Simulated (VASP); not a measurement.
# CaGa2 (P6/mmm) in VASP: single point with r2SCAN

Aim: the single point of CaGa2 with r2SCAN.

Program: VASP 6.6.1. These are calculated values, not measurements. Logs are shortened: lines on timing, memory, paths and dates and some standing lists are left out, and cuts for length are marked.

### Step 1. The cell of the first run

The structure is hexagonal, space group P6/mmm (No. 191). The conventional cell has a = 4.239 Å, b = 4.239 Å, c = 4.416 Å, α = 90.00°, β = 90.00°, γ = 120.00°. Within 4.5 Å of Ca (site symmetry 6/mmm) lie 12 Ga at 3.30 Å and 8 Ca at 4.24 to 4.42 Å. Within 3.3 Å of Ga (site symmetry -6m2) lie 3 Ga at 2.45 Å and 6 Ca at 3.30 Å.

### Step 2. Single point, r2SCAN

POSCAR reads:

```
CaGa2
1.0
    4.2388580000      0.0000000000      0.0000000000
   -2.1194290000      3.6709590000      0.0000000000
    0.0000000000      0.0000000000      4.4164090000
Ca Ga
1 2
Direct
    0.0000000000      0.0000000000      0.0000000000
    0.3333330000      0.6666670000      0.5000000000
    0.6666670000      0.3333330000      0.5000000000
```

INCAR.step1 reads:

```
SYSTEM = CaGa2
PREC = Accurate
ENCUT = 520
ISMEAR = -1
SIGMA = 0.1
LREAL = .FALSE.
LASPH = .TRUE.
NELM = 80
NBANDS = 25
GGA = PE
ALGO = Normal
EDIFF = 1E-4
LWAVE = .TRUE.
LCHARG = .FALSE.
```

INCAR.step2 reads:

```
SYSTEM = CaGa2
PREC = Accurate
ENCUT = 520
EDIFF = 1E-7
ISMEAR = -1
SIGMA = 0.1
LREAL = .FALSE.
LASPH = .TRUE.
NELM = 80
ALGO = Normal
ISIF = 2
LWAVE = .FALSE.
LCHARG = .FALSE.
METAGGA = R2SCAN
LMIXTAU = .TRUE.
NBANDS = 25
ISTART = 1
```

KPOINTS reads:

```
Automatic mesh
0
G
  6 6 5
  0 0 0
```

Potentials or basis: VASP PAW PBE potentials, release 64 (Ca_sv, Ga_d).

Launch:

```
cat potpaw_PBE.64/Ca_sv/POTCAR potpaw_PBE.64/Ga_d/POTCAR > POTCAR
cp INCAR.step1 INCAR
mpirun -np 1 vasp_std > vasp.out
cp INCAR.step2 INCAR
mpirun -np 1 vasp_std > vasp.out
```

OUTCAR:

```text
SYSTEM = CaGa2
   PREC = Accurate
   ENCUT = 520
   EDIFF = 1E-7
   ISMEAR = -1
   LREAL = .FALSE.
   LASPH = .TRUE.
   NELM = 80
   ISIF = 2
   METAGGA = R2SCAN
   ISTART = 1

 ion  position               nearest neighbor table
   1  0.000  0.000  0.000-
   2  0.333  0.667  0.500-   3 2.45   3 2.45   3 2.45
   3  0.667  0.333  0.500-   2 2.45   2 2.45   2 2.45

  LATTYP: Found a hexagonal cell.
 ALAT       =     4.2388580000
 C/A-ratio  =     1.0418865175

  Lattice vectors:

 A1 = (   4.2388580000,   0.0000000000,   0.0000000000)
 A2 = (  -2.1194290000,   3.6709590000,   0.0000000000)
 A3 = (   0.0000000000,   0.0000000000,   4.4164090000)

Analysis of symmetry for initial positions (statically):
=====================================================================
 Subroutine PRICEL returns:
 Original cell was already a primitive cell.

 Routine SETGRP: Setting up the symmetry group for a
 hexagonal supercell.

 Subroutine GETGRP returns: Found 24 space group operations
 (whereof 24 operations were pure point group operations)
 out of a pool of 24 trial point group operations.

The static configuration has the point symmetry D_6h.

Analysis of symmetry for dynamics (positions and initial velocities):
=====================================================================
 Subroutine PRICEL returns:
 Original cell was already a primitive cell.

 Routine SETGRP: Setting up the symmetry group for a
 hexagonal supercell.

 Subroutine GETGRP returns: Found 24 space group operations
 (whereof 24 operations were pure point group operations)
 out of a pool of 24 trial point group operations.

The dynamic configuration has the point symmetry D_6h.

 Subroutine INISYM returns: Found 24 space group operations
 (whereof 24 operations are pure point group operations),
 and found     1 'primitive' translations

----------------------------------------------------------------------------------------

                                     Primitive cell

  volume of cell :      68.7223

  direct lattice vectors                    reciprocal lattice vectors
     4.238858000  0.000000000  0.000000000     0.235912597  0.136204191  0.000000000
    -2.119429000  3.670959000  0.000000000     0.000000000  0.272408382  0.000000000
     0.000000000  0.000000000  4.416409000     0.000000000  0.000000000  0.226428304

  length of vectors
     4.238858000  4.238858250  4.416409000     0.272408398  0.272408382  0.226428304

  position of ions in fractional coordinates (direct lattice)
     0.000000000  0.000000000  0.000000000
     0.333333000  0.666667000  0.500000000
     0.666667000  0.333333000  0.500000000

  ion indices of the primitive-cell ions
   primitive index   ion index
                 1           1
                 2           2
                 3           3

----------------------------------------------------------------------------------------

 KPOINTS: Automatic mesh

Automatic generation of k-mesh.
 Grid dimensions read from file:
 generate k-points for:    6    6    5

 Generating k-lattice:

  Cartesian coordinates                     Fractional coordinates (reciprocal lattice)
     0.039318766  0.022700698  0.000000000     0.166666667  0.000000000  0.000000000
     0.000000000  0.045401397  0.000000000     0.000000000  0.166666667  0.000000000
     0.000000000  0.000000000  0.045285661     0.000000000  0.000000000  0.200000000

  Length of vectors
     0.045401400  0.045401397  0.045285661

  Shift w.r.t. Gamma in fractional coordinates (k-lattice)
     0.000000000  0.000000000  0.000000000

 Subroutine IBZKPT returns following result:
 ===========================================

 Found     21 irreducible k-points:

 Following reciprocal coordinates:
            Coordinates               Weight
  0.000000  0.000000  0.000000      1.000000
  0.166667  0.000000  0.000000      6.000000
  0.333333  0.000000  0.000000      6.000000
  0.500000  0.000000  0.000000      3.000000
  0.166667  0.166667  0.000000      6.000000
  0.333333  0.166667  0.000000     12.000000
[... 13 lines left out ...]
  0.333333  0.166667  0.400000     24.000000
  0.333333  0.333333  0.400000      4.000000
   k-points           NKPTS =     21   k-points in BZ     NKDIM =     21   number of bands    NBANDS=     25
   number of dos      NEDOS =    301   number of ions     NIONS =      3
   total plane-waves  NPLWV =  36864
   dimension x,y,z NGX =    32 NGY =   32 NGZ =   36
   dimension x,y,z NGXF=    64 NGYF=   64 NGZF=   72
   ions per type =               1   2
   NGX,Y,Z   is equivalent  to a cutoff of  12.55, 12.55, 13.55 a.u.
   NGXF,Y,Z  is equivalent  to a cutoff of  25.10, 25.10, 27.10 a.u.
 SYSTEM =  CaGa2
   PREC   = accura    normal or accurate (medium, high low for compatibility)
   ISTART =      1    job   : 0-new  1-cont  2-samecut
   ICHARG =      0    charge: 1-file 2-atom 10-const
   ISPIN  =      1    spin polarized calculation?
   LNONCOLLINEAR =      F non collinear calculations
   LSORBIT =      F    spin-orbit coupling
   LASPH  =      T    aspherical Exc in radial PAW
   ENCUT  =  520.0 eV  38.22 Ry    6.18 a.u.   7.88  7.88  8.21*2*pi/ulx,y,z
   NELM   =     80;   NELMIN=  2; NELMDL=  0     # of ELM steps
   EDIFF  = 0.1E-06   stopping-criterion for ELM
   LREAL  =      F    real-space projection
   EDIFFG = 0.1E-05   stopping-criterion for IOM
   NSW    =      0    number of steps for IOM
   IBRION =     -1    ionic relax: 0-MD 1-quasi-New 2-CG
   NFREE  =      0    steps in history (QN), initial steepest desc. (CG)
   ISIF   =      2    stress and relaxation
   ISYM   =      2    0-nonsym 1-usesym 2-fastsym
   POTIM  = 0.5000    time-step for ionic-motion
   TEBEG  =    0.0;   TEEND  =   0.0 temperature during run
   PSTRESS=    0.0 pullay stress
   NELECT =      36.0000    total number of electrons
   NUPDOWN=      -1.0000    fix difference up-down
   EMIN   =  10.00;   EMAX   =-10.00  energy-range for DOS
   EFERMI =   0.00;   METHOD = LEGACY
   ISMEAR =    -1;   SIGMA  =   0.10  broadening in eV -4-tet -1-fermi 0-gaus
   EFERMI_NEDOS =   21; number of points for ismear=-14 and -15
   IALGO  =     38    algorithm
   IMIX   =      4    mixing-type and parameters
     AMIX     =   0.40;   BMIX     =  1.00
     AMIX_MAG =   1.60;   BMIX_MAG =  1.00
  volume/ion in A,a.u.               =      22.91       154.59
  Fermi-wavevector in a.u.,A,eV,Ry     =   1.319704  2.493878 23.696150  1.741618
  Thomas-Fermi vector in A             =   2.449583
   LORBIT       =      0    0 simple, 1 ext, 2 COOP (PROOUT), +10 PAW based schemes
   METAGGA = R2SCAN    functional components
   LHFCALC =     F    Hartree Fock is set to
   AEXX    =    0.0000 exact exchange contribution
   IVDW    =     0    specifies the selected vdW correction
   LEPSILON=     F    determine dielectric tensor
   LRPA    =     F    only Hartree local field effects (RPA)
 non-spin polarized calculation
  energy-cutoff  :      520.00
  volume of cell :       68.72
 maximum number of plane-waves:      1887
 NGX is ok and might be reduce to    32
   NGX = 15   NGY = 15   NGZ = 17

 number of electron      35.9999999 magnetization

 Free energy of the ion-electron system (eV)
  ---------------------------------------------------
  ext. energy  EPLUGINS =         0.00000000
  ---------------------------------------------------
  free energy    TOTEN  =       -31.66100536 eV

  energy without entropy =      -31.61375416  energy(sigma->0) =      -31.63737976

 E-fermi :   4.0077     XC(G=0): -10.6508

 val. band max:        3.9970112984   @ k =   0.5000   0.0000   0.0000
 cond. band min:       4.0900869080   @ k =   0.0000   0.0000   0.0000
 fundamental gap:      0.0930756096
 Fermi energy:         4.0077102453

 k-point     1 :       0.0000    0.0000    0.0000
  band No.  band energies     occupation
      1     -38.8999      2.00000
      2     -19.0436      2.00000
      3     -19.0031      2.00000
      4     -19.0031      2.00000
      5     -11.1842      2.00000
      6     -11.0642      2.00000
[... 17 lines left out ...]
     24       8.2268      0.00000
     25       9.0917      0.00000

 k-point     2 :       0.1667    0.0000    0.0000
  band No.  band energies     occupation
      1     -38.8991      2.00000
      2     -19.0418      2.00000
      3     -19.0170      2.00000
      4     -19.0062      2.00000
      5     -11.1883      2.00000
      6     -11.1319      2.00000
[... 17 lines left out ...]
     24       8.2778      0.00000
     25       9.0843      0.00000

 k-point     3 :       0.3333    0.0000    0.0000
  band No.  band energies     occupation
      1     -38.8975      2.00000
      2     -19.0447      2.00000
      3     -19.0381      2.00000
      4     -19.0125      2.00000
      5     -11.2432      2.00000
      6     -11.2100      2.00000
[... 17 lines left out ...]
     24       8.5112      0.00000
     25      10.2026      0.00000

 k-point     4 :       0.5000    0.0000    0.0000
  band No.  band energies     occupation
      1     -38.8967      2.00000
      2     -19.0584      2.00000
      3     -19.0362      2.00000
      4     -19.0156      2.00000
      5     -11.2745      2.00000
      6     -11.2388      2.00000
[... 17 lines left out ...]
     24       8.6993      0.00000
     25       8.9134      0.00000
[... 393 lines left out ...]
 k-point    19 :       0.1667    0.1667    0.4000
  band No.  band energies     occupation
      1     -38.8970      2.00000
      2     -19.0641      2.00000
      3     -19.0311      2.00000
      4     -19.0114      2.00000
      5     -11.2467      2.00000
      6     -11.1564      2.00000
[... 17 lines left out ...]
     24       9.5880      0.00000
     25      10.2815      0.00000

 k-point    20 :       0.3333    0.1667    0.4000
  band No.  band energies     occupation
      1     -38.8958      2.00000
      2     -19.0591      2.00000
      3     -19.0464      2.00000
      4     -19.0204      2.00000
      5     -11.3094      2.00000
      6     -11.1829      2.00000
[... 17 lines left out ...]
     24       9.3399      0.00000
     25       9.5423      0.00000

 k-point    21 :       0.3333    0.3333    0.4000
  band No.  band energies     occupation
      1     -38.8954      2.00000
      2     -19.0575      2.00000
      3     -19.0375      2.00000
      4     -19.0375      2.00000
      5     -11.3419      2.00000
      6     -11.1445      2.00000
[... 17 lines left out ...]
     24       9.2164      0.00000
     25       9.2164      0.00000

------------------------ aborting loop because EDIFF is reached ----------------------------------------

  FORCE on cell =-STRESS in cart. coord.  units (eV):
  Direction    XX          YY          ZZ          XY          YZ          ZX
  --------------------------------------------------------------------------------------
  -------------------------------------------------------------------------------------
  Total        0.1221981      0.1221981     -0.2359566      0.0000000     -0.0000000      0.0000000
  in kB        2.8489000      2.8489005     -5.5010425      0.0000000     -0.0000000      0.0000000
  external PRESSURE =       0.0655860 kB  Pullay stress =       0.0000000 kB

 VOLUME and BASIS-vectors are now :
 -----------------------------------------------------------------------------
  energy-cutoff  :      520.00
  volume of cell :       68.72
      direct lattice vectors                 reciprocal lattice vectors
     4.238858000  0.000000000  0.000000000     0.235912597  0.136204191  0.000000000
    -2.119429000  3.670959000  0.000000000     0.000000000  0.272408382  0.000000000
     0.000000000  0.000000000  4.416409000     0.000000000  0.000000000  0.226428304

 POSITION                                       TOTAL-FORCE (eV/Angst)
 -----------------------------------------------------------------------------------
      0.00000      0.00000      0.00000        -0.000000      0.000000     -0.000000
     -0.00000      2.44731      2.20820        -0.000000      0.000000     -0.000000
      2.11943      1.22365      2.20820         0.000000      0.000000      0.000000
 -----------------------------------------------------------------------------------
    total drift:                                0.000000     -0.000000      0.000000

  FREE ENERGIE OF THE ION-ELECTRON SYSTEM (eV)
  ---------------------------------------------------
  free  energy   TOTEN  =       -31.6610053618 eV

  energy  without entropy=      -31.6137541580  energy(sigma->0) =      -31.63737976
```

It took 2.1 min on 1 thread of Intel Xeon Platinum 8259CL at 2.50GHz (Skylake/Cascade Lake), shared host; peak memory 0.21 GiB.

Results:

```
Free energy            : -31.6610 eV
Pressure               : 0.0 GPa
Band gap on the k mesh : zero (bands 18 and 19 overlap by 1.73 eV)
```

Levels at points of the mesh, in eV from the Fermi level:
```csv
k point,band 15,band 16,band 17,band 18,band 19,band 20,band 21,band 22
"(0.00, 0.00, 0.00)",-9.77,-0.72,0.08,0.08,1.05,1.65,4.16,4.16
"(0.50, 0.00, 0.00)",-7.45,-6.19,-1.17,-0.01,0.51,3.14,3.76,4.16
```

Caveat: the PAW data sets were made with another functional, which shifts forces and pressure a little.
